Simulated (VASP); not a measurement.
# Rb3ScCl6 (Fm-3m) in VASP: single point with r2SCAN

Aim: the single point of Rb3ScCl6 with r2SCAN.

Program: VASP 6.6.1. These are calculated values, not measurements. Logs are shortened: lines on timing, memory, paths and dates and some standing lists are left out, and cuts for length are marked.

## 1. The cell of the first run

The structure is cubic, space group Fm-3m (No. 225). Conventional cell: a = 10.808 Å, b = 10.808 Å, c = 10.808 Å, α = 90.00°, β = 90.00°, γ = 90.00°. Within 5.0 Å of Rb (site symmetry -43m) lie 12 Cl at 3.83 Å and 4 Rb at 4.68 Å and 4 Sc at 4.68 Å. Within 3.8 Å of Rb (site symmetry m-3m) lie 6 Cl at 2.92 Å. Cl (site symmetry 4mm) has 1 Sc at 2.48 Å and 1 Rb at 2.92 Å within 3.3 Å. Within 3.3 Å of Sc (site symmetry m-3m) lie 6 Cl at 2.48 Å.

## 2. Single point, r2SCAN

POSCAR reads:

```
Rb3ScCl6
1.0
    0.0000000000      5.4038130000      5.4038130000
    5.4038130000      0.0000000000      5.4038130000
    5.4038130000      5.4038130000      0.0000000000
Rb Cl Sc
3 6 1
Direct
    0.2500000000      0.2500000000      0.2500000000
    0.7500000000      0.7500000000      0.7500000000
    0.5000000000      0.5000000000      0.5000000000
    0.2299000000      0.7701000000      0.7701000000
    0.7701000000      0.2299000000      0.7701000000
    0.7701000000      0.2299000000      0.2299000000
    0.2299000000      0.7701000000      0.2299000000
    0.7701000000      0.7701000000      0.2299000000
    0.2299000000      0.2299000000      0.7701000000
    0.0000000000      0.0000000000      0.0000000000
```

INCAR.step1 reads:

```
ALGO     = Normal         # electronic algorithm
EDIFF    = 1E-4           # SCF threshold, eV
ENCUT    = 520            # plane-wave cutoff, eV
GGA      = PE             # functional
ISMEAR   = -1             # smearing method
LASPH    = True           # aspherical terms in the spheres
LCHARG   = False          # write CHGCAR
LREAL    = False          # projectors in reciprocal space
LWAVE    = True           # write WAVECAR
NBANDS   = 51             # bands
NELM     = 100            # most SCF steps
PREC     = Accurate       # precision mode
SIGMA    = 0.1            # smearing width, eV
```

INCAR.step2 reads:

```
ALGO     = Normal         # electronic algorithm
EDIFF    = 1E-7           # SCF threshold, eV
ENCUT    = 520            # plane-wave cutoff, eV
ISIF     = 2              # what is computed and relaxed
ISMEAR   = -1             # smearing method
ISTART   = 1            
LASPH    = True           # aspherical terms in the spheres
LCHARG   = False          # write CHGCAR
LMIXTAU  = True         
LREAL    = False          # projectors in reciprocal space
LWAVE    = False          # write WAVECAR
METAGGA  = R2SCAN         # meta-GGA
NBANDS   = 51             # bands
NELM     = 100            # most SCF steps
PREC     = Accurate       # precision mode
SIGMA    = 0.1            # smearing width, eV
```

KPOINTS reads:

```
k-points
0
Gamma
  4 4 4
```

Potentials or basis: VASP PAW PBE potentials, release 64 (Rb_sv, Cl, Sc_sv).

Launch:

```bash
$ cat potpaw_PBE.64/Rb_sv/POTCAR potpaw_PBE.64/Cl/POTCAR potpaw_PBE.64/Sc_sv/POTCAR > POTCAR
$ cp INCAR.step1 INCAR
$ mpirun -np 1 vasp_std > vasp.out
$ cp INCAR.step2 INCAR
$ mpirun -np 1 vasp_std > vasp.out
```

OUTCAR:

```text
EDIFF = 1E-7
   ENCUT = 520
   ISIF = 2
   ISMEAR = -1
   ISTART = 1
   LASPH = True
   LREAL = False
   METAGGA = R2SCAN
   NELM = 100
   PREC = Accurate

 ion  position               nearest neighbor table
   1  0.250  0.250  0.250-   5 3.83   6 3.83   8 3.83   4 3.83   7 3.83   8 3.83   4 3.83   5 3.83
                             9 3.83   6 3.83   7 3.83   9 3.83   3 4.68   3 4.68   3 4.68   3 4.68
   2  0.750  0.750  0.750-   4 3.83   5 3.83   8 3.83   6 3.83   7 3.83   8 3.83   5 3.83   6 3.83
                             9 3.83   4 3.83   7 3.83   9 3.83   3 4.68   3 4.68   3 4.68   3 4.68
   3  0.500  0.500  0.500-   4 2.92   5 2.92   6 2.92   7 2.92   8 2.92   9 2.92   1 4.68   1 4.68
                             1 4.68   2 4.68   1 4.68   2 4.68   2 4.68   2 4.68
   4  0.230  0.770  0.770-  10 2.48   3 2.92   2 3.83   2 3.83   1 3.83   1 3.83
   5  0.770  0.230  0.770-  10 2.48   3 2.92   2 3.83   2 3.83   1 3.83   1 3.83
   6  0.770  0.230  0.230-  10 2.48   3 2.92   1 3.83   2 3.83   2 3.83   1 3.83
   7  0.230  0.770  0.230-  10 2.48   3 2.92   1 3.83   2 3.83   2 3.83   1 3.83
   8  0.770  0.770  0.230-  10 2.48   3 2.92   2 3.83   2 3.83   1 3.83   1 3.83
   9  0.230  0.230  0.770-  10 2.48   3 2.92   1 3.83   2 3.83   2 3.83   1 3.83
  10  0.000  0.000  0.000-   4 2.48   5 2.48   6 2.48   7 2.48   8 2.48   9 2.48

  LATTYP: Found a face centered cubic cell.
 ALAT       =    10.8076260000

  Lattice vectors:

 A1 = (   0.0000000000,   5.4038130000,   5.4038130000)
 A2 = (   5.4038130000,   0.0000000000,   5.4038130000)
 A3 = (   5.4038130000,   5.4038130000,   0.0000000000)

Analysis of symmetry for initial positions (statically):
=====================================================================
 Subroutine PRICEL returns:
 Original cell was already a primitive cell.

 Routine SETGRP: Setting up the symmetry group for a
 face centered cubic supercell.

 Subroutine GETGRP returns: Found 48 space group operations
 (whereof 48 operations were pure point group operations)
 out of a pool of 48 trial point group operations.

The static configuration has the point symmetry O_h .

Analysis of symmetry for dynamics (positions and initial velocities):
=====================================================================
 Subroutine PRICEL returns:
 Original cell was already a primitive cell.

 Routine SETGRP: Setting up the symmetry group for a
 face centered cubic supercell.

 Subroutine GETGRP returns: Found 48 space group operations
 (whereof 48 operations were pure point group operations)
 out of a pool of 48 trial point group operations.
[... 109 lines left out ...]
   TEBEG  =    0.0;   TEEND  =   0.0 temperature during run
   PSTRESS=    0.0 pullay stress
   NELECT =      80.0000    total number of electrons
   NUPDOWN=      -1.0000    fix difference up-down
   EMIN   =  10.00;   EMAX   =-10.00  energy-range for DOS
   EFERMI =   0.00;   METHOD = LEGACY
   ISMEAR =    -1;   SIGMA  =   0.10  broadening in eV -4-tet -1-fermi 0-gaus
   EFERMI_NEDOS =   21; number of points for ismear=-14 and -15
   IALGO  =     38    algorithm
   IMIX   =      4    mixing-type and parameters
     AMIX     =   0.40;   BMIX     =  1.00
     AMIX_MAG =   1.60;   BMIX_MAG =  1.00
  volume/ion in A,a.u.               =      31.56       212.97
  Fermi-wavevector in a.u.,A,eV,Ry     =   1.036083  1.957913 14.605416  1.073468
  Thomas-Fermi vector in A             =   2.170457
   LORBIT       =      0    0 simple, 1 ext, 2 COOP (PROOUT), +10 PAW based schemes
   METAGGA = R2SCAN    functional components
   LHFCALC =     F    Hartree Fock is set to
   AEXX    =    0.0000 exact exchange contribution
   IVDW    =     0    specifies the selected vdW correction
   LEPSILON=     F    determine dielectric tensor
   LRPA    =     F    only Hartree local field effects (RPA)
 non-spin polarized calculation
  energy-cutoff  :      520.00
  volume of cell :      315.60
 maximum number of plane-waves:      8516
 NGX is ok and might be reduce to    60
   NGX = 29   NGY = 29   NGZ = 29

 number of electron      80.0000005 magnetization

 Free energy of the ion-electron system (eV)
  ---------------------------------------------------
  ext. energy  EPLUGINS =         0.00000000
  ---------------------------------------------------
  free energy    TOTEN  =      -112.37720835 eV

  energy without entropy =     -112.37720835  energy(sigma->0) =     -112.37720835

 E-fermi :   0.8580     XC(G=0):  -8.1294

 val. band max:       -1.4422884470   @ k =   0.0000   0.0000   0.0000
 cond. band min:       3.1561702605   @ k =   0.5000   0.5000   0.0000
 fundamental gap:      4.5984587075
 Fermi energy:         0.8579883640

 k-point     1 :       0.0000    0.0000    0.0000
  band No.  band energies     occupation
      1     -51.3308      2.00000
      2     -28.9707      2.00000
      3     -28.9707      2.00000
      4     -28.9707      2.00000
      5     -26.9058      2.00000
      6     -26.9042      2.00000
[... 421 lines left out ...]
     50       7.4094      0.00000
     51       7.4109      0.00000

------------------------ aborting loop because EDIFF is reached ----------------------------------------

  FORCE on cell =-STRESS in cart. coord.  units (eV):
  Direction    XX          YY          ZZ          XY          YZ          ZX
  --------------------------------------------------------------------------------------
  -------------------------------------------------------------------------------------
  Total        2.4326851      2.4326851      2.4326851     -0.0000000     -0.0000000      0.0000000
  in kB       12.3499601     12.3499601     12.3499601     -0.0000000     -0.0000000      0.0000000
  external PRESSURE =      12.3499601 kB  Pullay stress =       0.0000000 kB

 VOLUME and BASIS-vectors are now :
 -----------------------------------------------------------------------------
  energy-cutoff  :      520.00
  volume of cell :      315.60
      direct lattice vectors                 reciprocal lattice vectors
     0.000000000  5.403813000  5.403813000    -0.092527258  0.092527258  0.092527258
     5.403813000  0.000000000  5.403813000     0.092527258 -0.092527258  0.092527258
     5.403813000  5.403813000  0.000000000     0.092527258  0.092527258 -0.092527258

 POSITION                                       TOTAL-FORCE (eV/Angst)
 -----------------------------------------------------------------------------------
      2.70191      2.70191      2.70191        -0.000000     -0.000000     -0.000000
      8.10572      8.10572      8.10572         0.000000      0.000000      0.000000
      5.40381      5.40381      5.40381         0.000000     -0.000000      0.000000
      8.32295      5.40381      5.40381         0.426337     -0.000000      0.000000
      5.40381      8.32295      5.40381         0.000000      0.426337      0.000000
      2.48467      5.40381      5.40381        -0.426337     -0.000000      0.000000
      5.40381      2.48467      5.40381         0.000000     -0.426337      0.000000
      5.40381      5.40381      8.32295         0.000000     -0.000000      0.426337
      5.40381      5.40381      2.48467         0.000000     -0.000000     -0.426337
      0.00000      0.00000      0.00000         0.000000     -0.000000     -0.000000
 -----------------------------------------------------------------------------------
    total drift:                               -0.000000     -0.000000     -0.000000

  FREE ENERGIE OF THE ION-ELECTRON SYSTEM (eV)
  ---------------------------------------------------
  free  energy   TOTEN  =      -112.3772083523 eV

  energy  without entropy=     -112.3772083515  energy(sigma->0) =     -112.37720835
```

OSZICAR.step1:

```text
N       E                     dE             d eps       ncg     rms          rms(c)
DAV:   1     0.824528182795E+03    0.82453E+03   -0.32784E+04   816   0.138E+03
DAV:   2     0.595691218600E+02   -0.76496E+03   -0.74380E+03  1024   0.348E+02
DAV:   3    -0.381391414080E+02   -0.97708E+02   -0.95412E+02  1224   0.126E+02
DAV:   4    -0.434081369965E+02   -0.52690E+01   -0.52537E+01  1160   0.325E+01
DAV:   5    -0.437114081870E+02   -0.30327E+00   -0.30304E+00  1440   0.602E+00    0.122E+01
DAV:   6    -0.403108556262E+02    0.34006E+01   -0.70453E+00  1165   0.151E+01    0.716E+00
DAV:   7    -0.401568978686E+02    0.15396E+00   -0.94631E-01  1138   0.417E+00    0.397E+00
DAV:   8    -0.401531113553E+02    0.37865E-02   -0.30402E-01  1128   0.318E+00    0.897E-01
DAV:   9    -0.401367457956E+02    0.16366E-01   -0.97931E-02  1120   0.222E+00    0.488E-01
DAV:  10    -0.401370400493E+02   -0.29425E-03   -0.14621E-02  1216   0.969E-01    0.272E-01
DAV:  11    -0.401363951310E+02    0.64492E-03   -0.62878E-03  1144   0.500E-01    0.141E-01
DAV:  12    -0.401367785647E+02   -0.38343E-03   -0.16656E-03  1216   0.205E-01    0.102E-01
DAV:  13    -0.401365764351E+02    0.20213E-03   -0.84854E-04  1000   0.194E-01    0.198E-02
DAV:  14    -0.401365811950E+02   -0.47599E-05   -0.73411E-05   640   0.546E-02
   1 F= -.40136581E+02 E0= -.40136581E+02  d E =-.939221E-08
```

Wall time 7.4 min (1 thread of Intel Xeon 6975P-C (Granite Rapids), shared host); peak memory 0.57 GiB.

What came out:

```yaml
Free_energy: -112.3772 eV
Pressure: 1.2 GPa
Largest_force: 0.426 eV/Å
Band_gap_on_the_k_mesh: 4.60 eV
```

Forces on the atoms (eV/Å):
```
Rb   0.000  0.000  0.000
Rb   0.000  0.000  0.000
Rb   0.000  0.000  0.000
Cl   0.426  0.000  0.000
Cl   0.000  0.426  0.000
Cl  -0.426  0.000  0.000
Cl   0.000 -0.426  0.000
Cl   0.000  0.000  0.426
Cl   0.000  0.000 -0.426
Sc   0.000  0.000  0.000
```

Levels at points of the mesh, in eV from the valence-band top:
```tsv
k point	band 36	band 37	band 38	band 39	band 40	band 41	band 42	band 43	band 44	band 45
(0.00, 0.00, 0.00)	-0.25	-0.25	0.00	0.00	0.00	4.60	4.60	4.60	5.70	6.16
(0.50, 0.00, 0.00)	-0.41	-0.41	-0.22	-0.22	-0.16	4.72	4.78	4.78	6.37	6.37
(0.50, 0.50, 0.00)	-0.48	-0.48	-0.33	-0.33	-0.01	4.60	4.89	4.89	5.98	6.16
```

Caveat: the PAW data sets were made with another functional, which shifts forces and pressure a little. r2SCAN opens gaps a little over a GGA but as a rule still falls short of measured ones.
